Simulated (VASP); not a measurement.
# TlGaSe2 (I4/mcm) in VASP: a series of runs

Runs on TlGaSe2. Level: PBEsol. Tasks: single point, relaxation of cell and atoms.

Everything below comes from runs of VASP 6.6.1. Logs are shortened: lines on timing, memory, paths and dates and some standing lists are left out, and cuts for length are marked.

## 1. The cell of the first run

It takes space group I4/mcm (No. 140, tetragonal). Conventional cell: a = 7.956 Å, b = 7.956 Å, c = 6.391 Å, α = 90.00°, β = 90.00°, γ = 90.00°. Within 4.2 Å of Tl (site symmetry 422) lie 2 Tl at 3.20 Å and 8 Se at 3.38 Å and 4 Ga at 3.98 Å. Within 3.2 Å of Ga (site symmetry -42m) lie 4 Se at 2.44 Å and 2 Ga at 3.20 Å. Within 3.2 Å of Se (site symmetry m2m) lie 2 Ga at 2.44 Å.

## 2. Single point, PBEsol

Contents of INCAR:

```
  PREC = Accurate
  ENCUT = 520
  EDIFF = 1E-6
  ISMEAR = 1
  SIGMA = 0.0359
  LREAL = False
  LASPH = True
  NELM = 80
  ALGO = Normal
  ISIF = 2
  LWAVE = False
  LCHARG = False
  GGA = PS
  NBANDS = 48
```

Contents of KPOINTS:

```
regular mesh
0
Gamma
  4 4 4
```

Contents of POSCAR:

```
TlGaSe2
1.0
    0.0000000000      0.0000000000      6.3913429980
    3.9778482317     -3.9778482317      3.1956714990
    3.9778482317      3.9778482317     -3.1956714990
Tl Ga Se
2 2 4
Direct
    0.2500000000      0.0000000000      0.0000000000
    0.7500000000      0.0000000000      0.0000000000
    0.7500000000      0.5000000000      0.5000000000
    0.2500000000      0.5000000000      0.5000000000
    0.6639056795      0.5000000000      0.8278113590
    0.1639056795      0.1721886410      0.5000000000
    0.3360943205      0.5000000000      0.1721886410
    0.8360943205      0.8278113590      0.5000000000
```

Potentials or basis: VASP PAW PBE potentials, release 64 (Tl_d, Ga_d, Se).

The run is started by

```
cat potpaw_PBE.64/Tl_d/POTCAR potpaw_PBE.64/Ga_d/POTCAR potpaw_PBE.64/Se/POTCAR > POTCAR
mpirun -np 1 vasp_std > vasp.out
```

OUTCAR:

```text
PREC = Accurate
   ENCUT = 520
   EDIFF = 1E-6
   ISMEAR = 1
   LREAL = False
   LASPH = True
   NELM = 80
   ISIF = 2
   GGA = PS

 ion  position               nearest neighbor table
   1  0.250  0.000  0.000-   2 3.20   2 3.20   8 3.38   5 3.38   7 3.38   6 3.38   7 3.38   8 3.38
                             6 3.38   5 3.38
   2  0.750  0.000  0.000-   1 3.20   1 3.20   6 3.38   7 3.38   8 3.38   5 3.38   8 3.38   5 3.38
                             7 3.38   6 3.38
   3  0.750  0.500  0.500-   6 2.44   7 2.44   5 2.44   8 2.44
   4  0.250  0.500  0.500-   5 2.44   8 2.44   7 2.44   6 2.44
   5  0.664  0.500  0.828-   4 2.44   3 2.44   1 3.38   2 3.38   2 3.38   1 3.38
   6  0.164  0.172  0.500-   3 2.44   4 2.44   1 3.38   2 3.38   1 3.38   2 3.38
   7  0.336  0.500  0.172-   3 2.44   4 2.44   1 3.38   2 3.38   1 3.38   2 3.38
   8  0.836  0.828  0.500-   4 2.44   3 2.44   1 3.38   2 3.38   2 3.38   1 3.38

  LATTYP: Found a body centered tetragonal cell.
 ALAT       =     7.9556964634
 C/A-ratio  =     0.8033668740

  Lattice vectors:

 A1 = (   3.9778482317,  -3.9778482317,  -3.1956714990)
 A2 = (  -3.9778482317,   3.9778482317,  -3.1956714990)
 A3 = (   3.9778482317,   3.9778482317,   3.1956714990)

Analysis of symmetry for initial positions (statically):
=====================================================================
 Subroutine PRICEL returns:
 Original cell was already a primitive cell.

 Routine SETGRP: Setting up the symmetry group for a
 body centered tetragonal supercell.

 Subroutine GETGRP returns: Found 16 space group operations
 (whereof  8 operations were pure point group operations)
 out of a pool of 16 trial point group operations.

The static configuration has the point symmetry C_4h.
 The point group associated with its full space group is D_4h.

Analysis of symmetry for dynamics (positions and initial velocities):
=====================================================================
 Subroutine PRICEL returns:
 Original cell was already a primitive cell.

 Routine SETGRP: Setting up the symmetry group for a
 body centered tetragonal supercell.

 Subroutine GETGRP returns: Found 16 space group operations
 (whereof  8 operations were pure point group operations)
 out of a pool of 16 trial point group operations.

The dynamic configuration has the point symmetry C_4h.
 The point group associated with its full space group is D_4h.

 Subroutine INISYM returns: Found 16 space group operations
 (whereof  8 operations are pure point group operations),
 and found     1 'primitive' translations

----------------------------------------------------------------------------------------

                                     Primitive cell

  volume of cell :     202.2640

  direct lattice vectors                    reciprocal lattice vectors
     0.000000000  0.000000000  6.391342998     0.000000000  0.125696098  0.156461639
     3.977848232 -3.977848232  3.195671499     0.125696098 -0.125696098  0.000000000
     3.977848232  3.977848232 -3.195671499     0.125696098  0.125696098  0.000000000

  length of vectors
     6.391342998  6.469843077  6.469843077     0.200698165  0.177761126  0.177761126

  position of ions in fractional coordinates (direct lattice)
     0.250000000  0.000000000  0.000000000
     0.750000000  0.000000000  0.000000000
     0.750000000  0.500000000  0.500000000
     0.250000000  0.500000000  0.500000000
     0.663905679  0.500000000  0.827811359
     0.163905679  0.172188641  0.500000000
     0.336094321  0.500000000  0.172188641
     0.836094321  0.827811359  0.500000000

  ion indices of the primitive-cell ions
   primitive index   ion index
                 1           1
                 2           2
                 3           3
                 4           4
                 5           5
                 6           6
                 7           7
                 8           8

----------------------------------------------------------------------------------------

 KPOINTS: regular mesh

Automatic generation of k-mesh.
 Grid dimensions read from file:
 generate k-points for:    4    4    4

 Generating k-lattice:

  Cartesian coordinates                     Fractional coordinates (reciprocal lattice)
     0.000000000  0.031424024  0.039115410     0.250000000  0.000000000 -0.000000000
     0.031424024 -0.031424024  0.000000000     0.000000000  0.250000000  0.000000000
     0.031424024  0.031424024  0.000000000     0.000000000  0.000000000  0.250000000

  Length of vectors
     0.050174541  0.044440282  0.044440282

  Shift w.r.t. Gamma in fractional coordinates (k-lattice)
     0.000000000  0.000000000  0.000000000

 Subroutine IBZKPT returns following result:
 ===========================================

 Found     13 irreducible k-points:

 Following reciprocal coordinates:
            Coordinates               Weight
  0.000000  0.000000  0.000000      1.000000
  0.250000 -0.000000  0.000000      8.000000
[... 30 lines left out ...]
   LREAL  =      F    real-space projection
   EDIFFG = 0.1E-04   stopping-criterion for IOM
   NSW    =      0    number of steps for IOM
   IBRION =     -1    ionic relax: 0-MD 1-quasi-New 2-CG
   NFREE  =      0    steps in history (QN), initial steepest desc. (CG)
   ISIF   =      2    stress and relaxation
   ISYM   =      2    0-nonsym 1-usesym 2-fastsym
   POTIM  = 0.5000    time-step for ionic-motion
   TEBEG  =    0.0;   TEEND  =   0.0 temperature during run
   PSTRESS=    0.0 pullay stress
   NELECT =      76.0000    total number of electrons
   NUPDOWN=      -1.0000    fix difference up-down
   EMIN   =  10.00;   EMAX   =-10.00  energy-range for DOS
   EFERMI =   0.00;   METHOD = LEGACY
   ISMEAR =     1;   SIGMA  =   0.04  broadening in eV -4-tet -1-fermi 0-gaus
   EFERMI_NEDOS =   21; number of points for ismear=-14 and -15
   IALGO  =     38    algorithm
   IMIX   =      4    mixing-type and parameters
     AMIX     =   0.40;   BMIX     =  1.00
     AMIX_MAG =   1.60;   BMIX_MAG =  1.00
  volume/ion in A,a.u.               =      25.28       170.62
  Fermi-wavevector in a.u.,A,eV,Ry     =   1.181335  2.232400 18.987653  1.395553
  Thomas-Fermi vector in A             =   2.317611
   LORBIT       =      0    0 simple, 1 ext, 2 COOP (PROOUT), +10 PAW based schemes
   GGA     = PS    functional components
   LHFCALC =     F    Hartree Fock is set to
   AEXX    =    0.0000 exact exchange contribution
   IVDW    =     0    specifies the selected vdW correction
   LEPSILON=     F    determine dielectric tensor
   LRPA    =     F    only Hartree local field effects (RPA)
 non-spin polarized calculation
 Methfessel and Paxton  Order N= 1 SIGMA  =   0.04
  energy-cutoff  :      520.00
  volume of cell :      202.26
 maximum number of plane-waves:      5476
   NGX = 23   NGY = 25   NGZ = 25

 number of electron      75.9999974 magnetization

 Free energy of the ion-electron system (eV)
  ---------------------------------------------------
  ext. energy  EPLUGINS =         0.00000000
  ---------------------------------------------------
  free energy    TOTEN  =       -31.64018573 eV

  energy without entropy =      -31.64021825  energy(sigma->0) =      -31.64019657

 E-fermi :   3.9443     XC(G=0):  -9.8016

 val. band max:        3.9141028160   @ k =   0.0000   0.5000   0.5000
 cond. band min:       4.1702792672   @ k =   0.0000   0.5000   0.5000
 fundamental gap:      0.2561764512
 Fermi energy:         3.9443263874

 k-point     1 :       0.0000    0.0000    0.0000
  band No.  band energies     occupation
      1     -11.0999      2.00000
      2     -11.0999      2.00000
      3     -11.0096      2.00000
      4     -10.9955      2.00000
      5     -10.8863      2.00000
      6     -10.8699      2.00000
[... 40 lines left out ...]
     47       9.6132      0.00000
     48       9.8783      0.00000

 k-point     2 :       0.2500   -0.0000    0.0000
  band No.  band energies     occupation
      1     -11.0902      2.00000
      2     -11.0896      2.00000
      3     -10.9963      2.00000
      4     -10.9749      2.00000
      5     -10.8919      2.00000
      6     -10.8836      2.00000
[... 553 lines left out ...]
 k-point    13 :       0.0000    0.5000    0.5000
  band No.  band energies     occupation
      1     -11.1026      2.00000
      2     -11.1026      2.00000
      3     -10.9934      2.00000
      4     -10.9889      2.00000
      5     -10.8888      2.00000
      6     -10.8699      2.00000
[... 40 lines left out ...]
     47       8.2377      0.00000
     48       8.2377      0.00000

------------------------ aborting loop because EDIFF is reached ----------------------------------------

  FORCE on cell =-STRESS in cart. coord.  units (eV):
  Direction    XX          YY          ZZ          XY          YZ          ZX
  --------------------------------------------------------------------------------------
  -------------------------------------------------------------------------------------
  Total        0.0591491      0.0591491      0.0836218      0.0000000      0.0000000     -0.0000000
  in kB        0.4685329      0.4685329      0.6623865      0.0000000      0.0000000     -0.0000000
  external PRESSURE =       0.5331508 kB  Pullay stress =       0.0000000 kB

 VOLUME and BASIS-vectors are now :
 -----------------------------------------------------------------------------
  energy-cutoff  :      520.00
  volume of cell :      202.26
      direct lattice vectors                 reciprocal lattice vectors
     0.000000000  0.000000000  6.391342998     0.000000000  0.125696098  0.156461639
     3.977848232 -3.977848232  3.195671499     0.125696098 -0.125696098  0.000000000
     3.977848232  3.977848232 -3.195671499     0.125696098  0.125696098  0.000000000

 POSITION                                       TOTAL-FORCE (eV/Angst)
 -----------------------------------------------------------------------------------
      0.00000      0.00000      1.59784        -0.000000      0.000000      0.000000
      0.00000      0.00000      4.79351        -0.000000      0.000000      0.000000
      3.97785      0.00000      4.79351        -0.000000      0.000000      0.000000
      3.97785      0.00000      1.59784        -0.000000      0.000000      0.000000
      5.28183      1.30398      3.19567         0.012955      0.012955      0.000000
      2.67386      1.30398     -0.00000        -0.012955      0.012955      0.000000
      2.67386     -1.30398      3.19567        -0.012955     -0.012955     -0.000000
      5.28183     -1.30398      6.39134         0.012955     -0.012955     -0.000000
 -----------------------------------------------------------------------------------
    total drift:                                0.000000     -0.000000      0.000000

  FREE ENERGIE OF THE ION-ELECTRON SYSTEM (eV)
  ---------------------------------------------------
  free  energy   TOTEN  =       -31.6401857262 eV

  energy  without entropy=      -31.6402182488  energy(sigma->0) =      -31.64019657
```

Wall time 76 s (1 thread of AMD EPYC 9R45 (Zen 5), shared host); peak memory 0.35 GiB.

What came out:

* Free energy: -31.6402 eV
* Pressure: 0.1 GPa
* Largest force: 0.018 eV/Å
* Band gap on the k mesh: 0.26 eV

Forces in eV/Å, atoms in the order of the input:
```
Tl   0.000  0.000  0.000
Tl   0.000  0.000  0.000
Ga   0.000  0.000  0.000
Ga   0.000  0.000  0.000
Se   0.013  0.013  0.000
Se  -0.013  0.013  0.000
Se  -0.013 -0.013  0.000
Se   0.013 -0.013  0.000
```

Caveat: the PAW data sets were made with another functional, which shifts forces and pressure a little; spin-orbit coupling is left out, which moves the levels of the heavy elements.

## 3. Single point, PBEsol

Contents of INCAR:

```
SYSTEM = TlGaSe2
ALGO = Normal
EDIFF = 1E-6
ENCUT = 520
GGA = PS
ISIF = 2
ISMEAR = 1
LASPH = .TRUE.
LCHARG = .FALSE.
LREAL = .FALSE.
LWAVE = .FALSE.
NBANDS = 48
NELM = 100
PREC = Accurate
SIGMA = 0.0359
```

Contents of KPOINTS:

```
k-points
0
G
  4 4 4
  0 0 0
```

Contents of POSCAR:

```
TlGaSe2
1.0
    0.0000000000      0.0000000000      6.3913179702
    3.9778532095     -3.9778532095      3.1956589851
    3.9778532095      3.9778532095     -3.1956589851
Tl Ga Se
2 2 4
Direct
    0.2500000000      0.0000000000      0.0000000000
    0.7500000000      0.0000000000      0.0000000000
    0.7500000000      0.5000000000      0.5000000000
    0.2500000000      0.5000000000      0.5000000000
    0.6639058528      0.5000000000      0.8278117056
    0.1639058528      0.1721882944      0.5000000000
    0.3360941472      0.5000000000      0.1721882944
    0.8360941472      0.8278117056      0.5000000000
```

Potentials or basis: VASP PAW PBE potentials, release 64 (Tl_d, Ga_d, Se).

The run is started by

```
cat potpaw_PBE.64/Tl_d/POTCAR potpaw_PBE.64/Ga_d/POTCAR potpaw_PBE.64/Se/POTCAR > POTCAR
mpirun -np 1 vasp_std > vasp.out
```

Run time: 72 s. Hardware: 1 thread of AMD EPYC 9R45 (Zen 5), shared host; peak memory 0.35 GiB.

It converged, with:

* Free energy: -31.6402 eV
* Pressure: 0.1 GPa
* Largest force: 0.018 eV/Å
* Band gap on the k mesh: 0.26 eV

Forces on the atoms (eV/Å):
```
Tl   0.000  0.000  0.000
Tl   0.000  0.000  0.000
Ga   0.000  0.000  0.000
Ga   0.000  0.000  0.000
Se   0.013  0.013  0.000
Se  -0.013  0.013  0.000
Se  -0.013 -0.013  0.000
Se   0.013 -0.013  0.000
```

Levels at points of the mesh, in eV from the valence-band top:
```tsv
k point	band 35	band 36	band 37	band 38	band 39	band 40	band 41	band 42
(0.00, 0.00, 0.00)	-1.23	-1.21	-1.21	-1.12	2.46	2.76	3.32	3.35
(0.50, 0.00, 0.00)	-1.33	-1.33	-1.06	-1.06	1.91	1.91	3.36	3.36
(0.00, 0.50, 0.00)	-1.84	-1.13	-1.02	-0.96	1.13	1.71	1.82	2.87
(0.00, 0.50, 0.50)	-1.81	-1.81	-0.83	0.00	0.26	2.38	3.03	3.03
```

Caveat: the PAW data sets were made with another functional, which shifts forces and pressure a little; spin-orbit coupling is left out, which moves the levels of the heavy elements. A k mesh can miss the band edges.

## 4. Single point, PBEsol

Contents of INCAR:

```
SYSTEM = TlGaSe2
  PREC = Accurate
  ENCUT = 520
  EDIFF = 1E-7
  ISMEAR = 1
  SIGMA = 0.0359
  LREAL = .FALSE.
  LASPH = .TRUE.
  NELM = 60
  ALGO = Normal
  ISIF = 2
  LWAVE = .FALSE.
  LCHARG = .FALSE.
  GGA = PS
  NBANDS = 48
```

Contents of KPOINTS:

```
Automatic mesh
0
G
  4 4 4
  0 0 0
```

Contents of POSCAR:

```
TlGaSe2
1.0
    0.0000000000      0.0000000000      6.3913448111
    3.9778487676     -3.9778487676      3.1956724056
    3.9778487676      3.9778487676     -3.1956724056
Tl Ga Se
2 2 4
Direct
    0.2500000000      0.0000000000      0.0000000000
    0.7500000000      0.0000000000      0.0000000000
    0.7500000000      0.5000000000      0.5000000000
    0.2500000000      0.5000000000      0.5000000000
    0.6639055915      0.5000000000      0.8278111830
    0.1639055915      0.1721888170      0.5000000000
    0.3360944085      0.5000000000      0.1721888170
    0.8360944085      0.8278111830      0.5000000000
```

The run is started by

```
cat potpaw_PBE.64/Tl_d/POTCAR potpaw_PBE.64/Ga_d/POTCAR potpaw_PBE.64/Se/POTCAR > POTCAR
mpirun -np 1 vasp_std > vasp.out
```

It took 82 s on 1 thread of AMD EPYC 9R45 (Zen 5), shared host; peak memory 0.35 GiB.

It converged, with:

* Free energy: -31.6402 eV
* Pressure: 0.1 GPa
* Largest force: 0.018 eV/Å
* Band gap on the k mesh: 0.26 eV

Forces in eV/Å, atoms in the order of the input:
```
Tl   0.000  0.000  0.000
Tl   0.000  0.000  0.000
Ga   0.000  0.000  0.000
Ga   0.000  0.000  0.000
Se   0.013  0.013  0.000
Se  -0.013  0.013  0.000
Se  -0.013 -0.013  0.000
Se   0.013 -0.013  0.000
```

Levels at points of the mesh, in eV from the valence-band top:
| k point | band 36 | band 37 | band 38 | band 39 | band 40 | band 41 |
| --- | --- | --- | --- | --- | --- | --- |
| (0.00, 0.00, 0.00) | -1.21 | -1.21 | -1.12 | 2.46 | 2.76 | 3.32 |
| (0.50, 0.00, 0.00) | -1.33 | -1.06 | -1.06 | 1.91 | 1.91 | 3.36 |
| (0.00, 0.50, 0.00) | -1.13 | -1.02 | -0.96 | 1.13 | 1.71 | 1.82 |
| (0.00, 0.50, 0.50) | -1.81 | -0.83 | 0.00 | 0.26 | 2.38 | 3.03 |

Caveat: the PAW data sets were made with another functional, which shifts forces and pressure a little; spin-orbit coupling is left out, which moves the levels of the heavy elements. A k mesh can miss the band edges.

## 5. Relaxation of cell and atoms, PBEsol

This run uses another cell than the first one, of 25.74 Å³/atom.

Contents of INCAR:

```
SYSTEM = TlGaSe2
PREC     = Accurate       ! precision mode
ENCUT    = 600            ! plane-wave cutoff, eV
EDIFF    = 1E-6           ! SCF threshold, eV
ISMEAR   = 1              ! smearing method
SIGMA    = 0.0359         ! smearing width, eV
LREAL    = .False.        ! projectors in reciprocal space
LASPH    = .True.         ! aspherical terms in the spheres
NELM     = 80             ! most SCF steps
ALGO     = Normal         ! electronic algorithm
ISIF     = 3              ! what is computed and relaxed
LWAVE    = .False.        ! write WAVECAR
LCHARG   = .False.        ! write CHGCAR
GGA      = PS             ! functional
IBRION   = 2              ! ionic algorithm
NSW      = 60             ! ionic steps
EDIFFG   = -0.01          ! ionic threshold
```

Contents of KPOINTS:

```
Automatic mesh
0
Gamma
  4 4 4
  0 0 0
```

Contents of POSCAR:

```
TlGaSe2
1.0
    0.0000000000      0.0000000000      6.3945660000
    4.0124230000     -4.0124230000      3.1972830000
    4.0124230000      4.0124230000     -3.1972830000
Tl Ga Se
2 2 4
Direct
    0.2500000000      0.0000000000      0.0000000000
    0.7500000000      0.0000000000      0.0000000000
    0.7500000000      0.5000000000      0.5000000000
    0.2500000000      0.5000000000      0.5000000000
    0.6570000000      0.5000000000      0.8140000000
    0.1570000000      0.1860000000      0.5000000000
    0.3430000000      0.5000000000      0.1860000000
    0.8430000000      0.8140000000      0.5000000000
```

The run is started by

```
cat potpaw_PBE.64/Tl_d/POTCAR potpaw_PBE.64/Ga_d/POTCAR potpaw_PBE.64/Se/POTCAR > POTCAR
mpirun -np 1 vasp_std > vasp.out
```

Wall time 11 min (1 thread of AMD EPYC 9R45 (Zen 5), shared host); peak memory 0.47 GiB.

Results (log left out):

```yaml
Free_energy: -31.6406 eV
Relaxed_volume: 25.29 Å³/atom
Relaxed_cell: a = 6.392 Å, b = 6.470 Å, c = 6.470 Å, α = 104.12°, β = 119.60°, γ = 60.40°
Space_group_after_relaxing_to_0.1_Å: I4/mcm (No. 140)
Energy_gained_by_relaxing: 12.9 meV/atom
Ionic_steps: 11
Pressure_after_relaxing: 0.0 GPa
Band_gap_on_the_k_mesh: 0.26 eV
```

The path:
```csv
step,energy change (eV),largest force (eV/Å),pressure (GPa),volume (Å³)
1,0.0000,0.7533,1.35,205.90
2,-0.0569,0.0570,-1.24,212.43
3,-0.0622,0.2038,-0.73,210.92
4,-0.0821,0.1467,-0.49,208.43
5,-0.1001,0.0470,-0.12,204.12
6,-0.1010,0.0101,0.09,202.58
7,-0.1011,0.0188,0.03,202.92
8,-0.1027,0.0108,-0.06,202.80
9,-0.1029,0.0238,-0.10,202.74
10,-0.1030,0.0134,0.09,202.03
11,-0.1031,0.0014,0.02,202.32
```

Final structure:
```
Tl Ga Se
1.0
     0.00000    0.00000    6.39150
     3.97832   -3.97832    3.19575
     3.97832    3.97832   -3.19575
Tl Ga Se
2 2 4
Cartesian
  0.0000 0.0000 1.5979
  0.0000 0.0000 4.7936
  3.9783 0.0000 4.7936
  3.9783 0.0000 1.5979
  5.2836 1.3053 3.1957
  2.6730 1.3053 0.0000
  2.6730 -1.3053 3.1958
  5.2836 -1.3053 6.3915
```

Levels at points of the mesh, in eV from the valence-band top:
```csv
k point,band 35,band 36,band 37,band 38,band 39,band 40,band 41,band 42
"(0.00, 0.00, 0.00)",-1.23,-1.22,-1.22,-1.12,2.45,2.76,3.31,3.35
"(0.50, 0.00, 0.00)",-1.33,-1.33,-1.06,-1.06,1.91,1.91,3.35,3.35
"(0.00, 0.50, 0.00)",-1.84,-1.13,-1.02,-0.96,1.13,1.71,1.82,2.87
"(0.00, 0.50, 0.50)",-1.82,-1.82,-0.83,0.00,0.26,2.36,3.02,3.02
```

Caveat: the PAW data sets were made with another functional, which shifts forces and pressure a little; spin-orbit coupling is left out, which moves the levels of the heavy elements.
